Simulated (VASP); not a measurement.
# A VASP study of TlIr (MS2): structure first, properties next, part 4 of 5

Wanted: the relaxed cell of TlIr and its properties. The cell is invented: it takes the structure of a Materials Project entry for LiTlPd2 (space group 139 there), with some of its atoms replaced by other elements, volume scaled by an estimate. It may not be a known or stable phase. The atoms of the start are displaced at random from the sites of a P4/mmm cell.

VASP 6.6.1, plane waves and PAW; the level of theory is named at each step.

So far. Step 5 (Bands along the symmetry lines (MS2)): There is no gap at this level. Step 6 (Total and projected DOS (MS2)): The finer mesh and the other smearing move the Fermi level by -0.02 eV from the 6×6×5 run, a small shift, which tests the Fermi level alone. Of the states within 0.3 eV of the Fermi level, the largest shares in the PAW spheres are Ir d 64 %. The rest lies in smaller channels or between the spheres. The relaxed cell has a = 3.075, c = 3.706 Å (conventional setting).

### Step 7. Vibrations at Γ (MS2)

Level of this step: MS2; plane waves and PAW (Tl_d, Ir); invented cell (VASP).

Zone-centre modes test whether the atoms sit at a minimum within this cell. IBRION = 6 takes the force constants from differences of forces between displaced cells, so the forces must be tight.

Input file INCAR:

```
SYSTEM = TlIr
PREC = Accurate
ENCUT = 400
EDIFF = 1E-08
NELM = 100
ISMEAR = 1
SIGMA = 0.2
LREAL = .FALSE.
ALGO = Normal
METAGGA = MS2
LASPH = .TRUE.
NBANDS = 17
LORBIT = 11
LWAVE = .FALSE.
LCHARG = .FALSE.
IBRION = 6
NFREE = 2
POTIM = 0.015
ISIF = 2
NSW = 1
```

Input file POSCAR:

```
TlIr
1.0
    3.0753958318      0.0000000000      0.0000000000
    0.0000000000      3.0753958318      0.0000000000
    0.0000000000      0.0000000000      3.7055933094
Tl Ir
1 1
Direct
    0.0000000000      0.0000000000      0.0000000000
    0.5000000000      0.5000000000      0.5000000000
```

Input file KPOINTS:

```
Automatic mesh
0
Gamma
13 13 10
0 0 0
```

The projector-augmented-wave data sets are Tl_d and Ir (PBE family, release 64).

On the command line:

```sh
mpirun -np 1 vasp_std
```

The log of the run:

```text
[... set-up lines as in an earlier step ...]
 entering main loop
       N       E                     dE             d eps       ncg     rms          rms(c)
DAV:   1     0.129664536876E+03    0.12966E+03   -0.91467E+03  5864   0.972E+02
DAV:   2     0.730489347152E+01   -0.12236E+03   -0.11746E+03  5746   0.268E+02
DAV:   3     0.468194350389E+01   -0.26229E+01   -0.26075E+01  7491   0.424E+01
DAV:   4     0.466281901642E+01   -0.19124E-01   -0.19119E-01  6467   0.340E+00
DAV:   5     0.466245891046E+01   -0.36011E-03   -0.36010E-03  7402   0.487E-01    0.190E+01
DAV:   6     0.271003673979E+02    0.22438E+02   -0.30623E+01  5863   0.586E+01    0.970E+00
DAV:   7     0.272397976626E+02    0.13943E+00   -0.58353E-01  6643   0.853E+00    0.591E+00
DAV:   8     0.272793384366E+02    0.39541E-01   -0.18785E-01  6138   0.439E+00    0.591E-01
DAV:   9     0.272848833456E+02    0.55449E-02   -0.14739E-02  6761   0.143E+00    0.362E-01
DAV:  10     0.272861642187E+02    0.12809E-02   -0.34514E-03  6301   0.644E-01    0.541E-02
DAV:  11     0.272861916538E+02    0.27435E-04   -0.18900E-04  7457   0.142E-01    0.219E-02
DAV:  12     0.272861897409E+02   -0.19128E-05   -0.10158E-05  6560   0.317E-02    0.567E-03
DAV:  13     0.272861896527E+02   -0.88256E-07   -0.14100E-06  6471   0.110E-02    0.184E-03
DAV:  14     0.272861896680E+02    0.15293E-07   -0.31161E-08  7001   0.195E-03    0.378E-04
DAV:  15     0.272861897060E+02    0.38019E-07   -0.30125E-09  3193   0.587E-04    0.105E-04
DAV:  16     0.272861897132E+02    0.71743E-08   -0.41926E-10  3089   0.220E-04
   1 F= 0.27286190E+02 E0= 0.27286155E+02  d E =0.105401E-03
 Found     4 degrees of freedom:
 Finite differences POTIM= 0.01500 DOF=   4
 bond charge predicted
       N       E                     dE             d eps       ncg     rms          rms(c)
DAV:   1     0.272897218438E+02    0.35321E-02   -0.16444E+00 10030   0.693E+00    0.772E-02
DAV:   2     0.272867124514E+02   -0.30094E-02   -0.10940E-02 11575   0.990E-01    0.316E-02
DAV:   3     0.272866911071E+02   -0.21344E-04   -0.19706E-04 11856   0.991E-02    0.149E-02
DAV:   4     0.272866877692E+02   -0.33378E-05   -0.78672E-06 11729   0.252E-02    0.462E-03
DAV:   5     0.272866873092E+02   -0.46000E-06   -0.44311E-07 11243   0.636E-03    0.142E-03
DAV:   6     0.272866872525E+02   -0.56693E-07   -0.36460E-08 10786   0.184E-03    0.471E-04
DAV:   7     0.272866872484E+02   -0.40968E-08   -0.64824E-09  5590   0.600E-04
   2 F= 0.27286687E+02 E0= 0.27286653E+02  d E =0.103039E-03
[...]
3 F= 0.27286687E+02 E0= 0.27286653E+02  d E =0.103021E-03
[...]
4 F= 0.27287107E+02 E0= 0.27287074E+02  d E =0.100012E-03
[...]
5 F= 0.27287107E+02 E0= 0.27287074E+02  d E =0.100006E-03
[...]
6 F= 0.27286682E+02 E0= 0.27286648E+02  d E =0.102985E-03
[...]
7 F= 0.27286682E+02 E0= 0.27286648E+02  d E =0.102997E-03
[...]
8 F= 0.27287097E+02 E0= 0.27287064E+02  d E =0.999533E-04
 Finite differences progress:
  Degree of freedom:   4/  4
  Displacement:        1/  2
  Total:               7/  8
 bond charge predicted
       N       E                     dE             d eps       ncg     rms          rms(c)
DAV:   1     0.272902218820E+02    0.31247E-02   -0.39159E+00  5802   0.863E+00    0.254E-01
DAV:   2     0.272867419790E+02   -0.34799E-02   -0.41224E-02  6529   0.135E+00    0.121E-01
DAV:   3     0.272869217003E+02    0.17972E-03   -0.84398E-04  6574   0.182E-01    0.873E-02
DAV:   4     0.272870954746E+02    0.17377E-03   -0.52657E-04  6009   0.118E-01    0.150E-02
DAV:   5     0.272870953597E+02   -0.11490E-06   -0.16005E-05  7619   0.323E-02    0.886E-03
DAV:   6     0.272870973207E+02    0.19611E-05   -0.84338E-06  6088   0.157E-02    0.309E-03
DAV:   7     0.272870971921E+02   -0.12869E-06   -0.30124E-07  7204   0.398E-03    0.880E-04
DAV:   8     0.272870971965E+02    0.44715E-08   -0.12795E-07  5936   0.184E-03    0.192E-04
DAV:   9     0.272870971970E+02    0.42951E-09   -0.25547E-09  3138   0.406E-04
   9 F= 0.27287097E+02 E0= 0.27287064E+02  d E =0.999606E-04
 Finite differences progress:
  Degree of freedom:   4/  4
  Displacement:        2/  2
  Total:               8/  8
```

Elapsed: 21 min, on 1 MPI rank of Intel Xeon Platinum 8488C (Sapphire Rapids), shared host; peak memory 0.4 GiB.

From OUTCAR (step 7):

```text
   k-points           NKPTS =    168   k-points in BZ     NKDIM =    168   number of bands    NBANDS=     17

   NELECT =      22.0000    total number of electrons

 E-fermi :   9.5796

 k-point     1 :       0.0000    0.0000    0.0000
  band No.  band energies     occupation
    ...
      7       6.1751      2.00000
      8       6.5150      2.00000
      9       8.9301      2.00004
     10       8.9301      2.00004
     11       9.3342      2.07091
     12      10.8151     -0.00000
     13      15.7785      0.00000
     14      15.7785      0.00000
     15      15.9377      0.00000
     16      23.3120      0.00000
    ...

  Total        0.1361617      0.1361617     -0.1217525      0.0000000      0.0000000      0.0000000
  in kB        6.2245172      6.2245172     -5.5658152      0.0000000      0.0000000      0.0000000
  external PRESSURE =       2.2944064 kB  Pullay stress =       0.0000000 kB

 POSITION                                       TOTAL-FORCE (eV/Angst)
 -----------------------------------------------------------------------------------
      0.00000      0.00000      0.00000        -0.000000      0.000000     -0.124685
      1.53770      1.53770      1.83780         0.000000      0.000000      0.124685
 -----------------------------------------------------------------------------------
    total drift:                                0.000000      0.000000     -0.000064

  FREE ENERGIE OF THE ION-ELECTRON SYSTEM (eV)
  ---------------------------------------------------
  free  energy   TOTEN  =        27.2870971970 eV

  energy  without entropy=       27.2869972363  energy(sigma->0) =       27.28706388

 Eigenvectors and eigenvalues of the dynamical matrix
 ----------------------------------------------------

   1 f  =    4.533662 THz    28.485836 2PiTHz  151.226674 cm-1    18.749710 meV
             X         Y         Z           dx          dy          dz
      0.000000  0.000000  0.000000     0.000000   -0.000000   -0.697002
      1.537698  1.537698  1.852797     0.000000    0.000000    0.717069

   2 f  =    3.381581 THz    21.247102 2PiTHz  112.797412 cm-1    13.985090 meV
             X         Y         Z           dx          dy          dz
      0.000000  0.000000  0.000000     0.695725    0.045030    0.000000
      1.537698  1.537698  1.852797    -0.715398   -0.046304    0.000000

   3 f  =    3.381581 THz    21.247102 2PiTHz  112.797412 cm-1    13.985090 meV
             X         Y         Z           dx          dy          dz
      0.000000  0.000000  0.000000     0.045030   -0.695725   -0.000000
      1.537698  1.537698  1.852797    -0.046304    0.715398   -0.000000

   4 f/i=    0.004708 THz     0.029580 2PiTHz    0.157035 cm-1     0.019470 meV
             X         Y         Z           dx          dy          dz
      0.000000  0.000000  0.000000     0.662831    0.273117   -0.000000
      1.537698  1.537698  1.852797     0.644604    0.265607   -0.000000

   5 f/i=    0.004708 THz     0.029580 2PiTHz    0.157035 cm-1     0.019470 meV
             X         Y         Z           dx          dy          dz
      0.000000  0.000000  0.000000     0.273117   -0.662831    0.000000
      1.537698  1.537698  1.852797     0.265607   -0.644604    0.000000

   6 f/i=    0.005183 THz     0.032563 2PiTHz    0.172874 cm-1     0.021434 meV
             X         Y         Z           dx          dy          dz
      0.000000  0.000000  0.000000     0.000000    0.000000    0.717069
      1.537698  1.537698  1.852797    -0.000000    0.000000    0.697002

 ELASTIC MODULI CONTR FROM IONIC RELAXATION (kBar)
 Direction    XX          YY          ZZ          XY          YZ          ZX
 --------------------------------------------------------------------------------
 XX           0.0000      0.0000      0.0000      0.0000      0.0000      0.0000
 YY           0.0000      0.0000      0.0000      0.0000      0.0000      0.0000
 ZZ           0.0000      0.0000      0.0000      0.0000      0.0000      0.0000
 XY           0.0000      0.0000      0.0000      0.0000      0.0000      0.0000
 YZ           0.0000      0.0000      0.0000      0.0000      0.0000      0.0000
 ZX           0.0000      0.0000      0.0000      0.0000      0.0000      0.0000
 --------------------------------------------------------------------------------

[... 6 parts as in an earlier step ...]

[... 10 further parts left out ...]
```

The last energy, forces, stress and levels in OUTCAR belong to the last displaced cell, not to the cell of POSCAR.

This step gave:

| Item | Value |
| --- | --- |
| bands | 17 |
| irreducible k-points | 168 |
| pressure of the cell | 0.2101 GPa |
| largest force of the cell | 0 eV/Å |

Modes at Γ, with each element's share of the kinetic energy:

| mode | frequency (cm⁻¹) | symmetry | Tl % | Ir % |
| --- | --- | --- | --- | --- |
| 1 | -0.2 | acoustic | 51 | 49 |
| 2 | -0.2 | acoustic | 51 | 49 |
| 3 | -0.2 | acoustic | 51 | 49 |
| 4 | 112.8 | Eu | 49 | 51 |
| 5 | 112.8 | Eu | 49 | 51 |
| 6 | 151.2 | A2u | 49 | 51 |

Displacements in mode 4 (112.8 cm⁻¹), the largest set to 1:
```
Tl1  0.06 -0.94  0.00
Ir2 -0.06  1.00  0.00
```

Displacements in mode 6 (151.2 cm⁻¹), the largest set to 1:
```
Tl1  0.00  0.00 -0.94
Ir2  0.00  0.00  1.00
```

The three acoustic modes lie within 0.2 cm⁻¹ of zero, and all others are real. By the characters of their eigenvectors the optical modes sort into (cm⁻¹) infrared active: Eu 113, A2u 151.

### Step 8. Electric field gradients (MS2)

Field gradients probe how far the charge around each nucleus departs from cubic symmetry; LASPH keeps the non-spherical terms inside the spheres.

Input file INCAR:

```
SYSTEM = TlIr
PREC = Accurate
ENCUT = 400
EDIFF = 1E-07
NELM = 100
ISMEAR = 1
SIGMA = 0.2
LREAL = .FALSE.
ALGO = Normal
METAGGA = MS2
LASPH = .TRUE.
NBANDS = 17
LORBIT = 11
LWAVE = .FALSE.
LCHARG = .FALSE.
LEFG = .TRUE.
```

POSCAR is that of step 7.

Input file KPOINTS:

```
Automatic mesh
0
Gamma
6 6 5
0 0 0
```

On the command line:

```sh
mpirun -np 1 vasp_std
```

The log of the run:

```text
[... set-up lines as in an earlier step ...]
 entering main loop
       N       E                     dE             d eps       ncg     rms          rms(c)
[... 12 cycles as in an earlier step ...]
DAV:  13     0.272815880990E+02    0.17258E-07   -0.18288E-06  1164   0.130E-02    0.187E-03
DAV:  14     0.272815881173E+02    0.18284E-07   -0.31492E-08   629   0.199E-03
ion   1
     0.0000000     0.0000000    -0.0000000    -0.5892498     0.0000000    -0.0000000
     0.0000685     0.0000000    -0.0000000    -0.5892497     0.0000000    -0.0000000
     0.0000943     0.0000000    -0.0000000    -0.5892497     0.0000000    -0.0000000
     0.0001298     0.0000000    -0.0000000    -0.5892497     0.0000000    -0.0000000
     0.0001788     0.0000000    -0.0000000    -0.5892497     0.0000000    -0.0000000

     0.0000000     0.0000000    -0.0000000    91.3020937     0.0000000    -0.0000000
     0.0000685     0.0000000    -0.0000000    91.1185367     0.0000000    -0.0000000
     0.0000943     0.0000000    -0.0000000    91.0308812     0.0000000    -0.0000000
     0.0001298     0.0000000    -0.0000000    90.8971888     0.0000000    -0.0000000
     0.0001788     0.0000000    -0.0000000    90.6941723     0.0000000    -0.0000000

ion   2
     0.0000000     0.0000000     0.0000000     3.3034399     0.0000000    -0.0000000
     0.0000671     0.0000000     0.0000000     3.3034399     0.0000000    -0.0000000
     0.0000924     0.0000000     0.0000000     3.3034399     0.0000000    -0.0000000
     0.0001272     0.0000000     0.0000000     3.3034398     0.0000000    -0.0000000
     0.0001752     0.0000000     0.0000000     3.3034397     0.0000000    -0.0000000

     0.0000000     0.0000000     0.0000000   -53.1836311     0.0000000    -0.0000000
     0.0000671     0.0000000     0.0000000   -52.9819169     0.0000000    -0.0000000
     0.0000924     0.0000000     0.0000000   -52.8817206     0.0000000    -0.0000000
     0.0001272     0.0000000     0.0000000   -52.7264784     0.0000000    -0.0000000
     0.0001752     0.0000000     0.0000000   -52.4869988     0.0000000    -0.0000000

   1 F= 0.27281588E+02 E0= 0.27281075E+02  d E =0.154037E-02
```

The job ended after 37 s (1 MPI rank; peak memory 0.14 GiB).

From OUTCAR (step 8):

```text
   NELECT =      22.0000    total number of electrons

 E-fermi :   9.5856

 k-point     1 :       0.0000    0.0000    0.0000
  band No.  band energies     occupation
    ...
      7       6.1859      2.00000
      8       6.5315      2.00000
      9       8.9492      2.00007
     10       8.9492      2.00007
     11       9.3479      2.07049
     12      10.8096     -0.00000
     13      15.7741      0.00000
     14      15.7741      0.00000
     15      15.9407      0.00000
     16      23.3112      0.00000
    ...

  Total       -0.0175141     -0.0175141      0.0097683      0.0000000      0.0000000      0.0000000
  in kB       -0.8006424     -0.8006424      0.4465509      0.0000000      0.0000000      0.0000000
  external PRESSURE =      -0.3849113 kB  Pullay stress =       0.0000000 kB

  FREE ENERGIE OF THE ION-ELECTRON SYSTEM (eV)
  ---------------------------------------------------
  free  energy   TOTEN  =        27.2815881173 eV

  energy  without entropy=       27.2800477481  energy(sigma->0) =       27.28107466

 Electric field gradients after diagonalization (V/A^2)
 (convention: |V_zz| > |V_xx| > |V_yy|)
----------------------------------------------------------------------
 ion       V_xx      V_yy      V_zz     asymmetry (V_yy - V_xx)/ V_zz
----------------------------------------------------------------------
   1      57.749    57.749  -115.497       0.000
   2     -33.970   -33.970    67.940       0.000
----------------------------------------------------------------------

[... 12 parts as in an earlier step ...]

[... 6 further parts left out ...]
```

This step gave:

* irreducible k-points: 30
* Fermi energy: 9.586 eV
* pressure: -0.03849 GPa

Electric field gradients, by row:

| atom | Vxx (V/Å²) | Vyy (V/Å²) | Vzz (V/Å²) | asymmetry |
| --- | --- | --- | --- | --- |
| Tl1 | 57.75 | 57.75 | -115.5 | 0 |
| Ir2 | -33.97 | -33.97 | 67.94 | 0 |

The largest gradient, -115.50 V/Å², sits on Tl1; the stable nuclei of Tl have no quadrupole moment in their ground state, so NMR and NQR don't see it.

(Part 4 of 5 ends here.)

[Lines on the potential files, build, host, timing and source positions are cut from VASP's logs without a mark.]

[Logs are printed without paths, hosts, clocks, repeated set-up lines and the standing remarks that a program may print on its own settings, such as how far it seeks lower states.]

[Hosts, paths, dates, database ids (printed as entryN), source tags and the programs' standing remarks are cut or masked in the printed files.]

[A measured line is paired with the nearest computed mode of its activity, which favours agreement.]

[In band tables of VASP the shares of atoms and orbitals are scaled to a sum of 1 inside the atoms' spheres.]
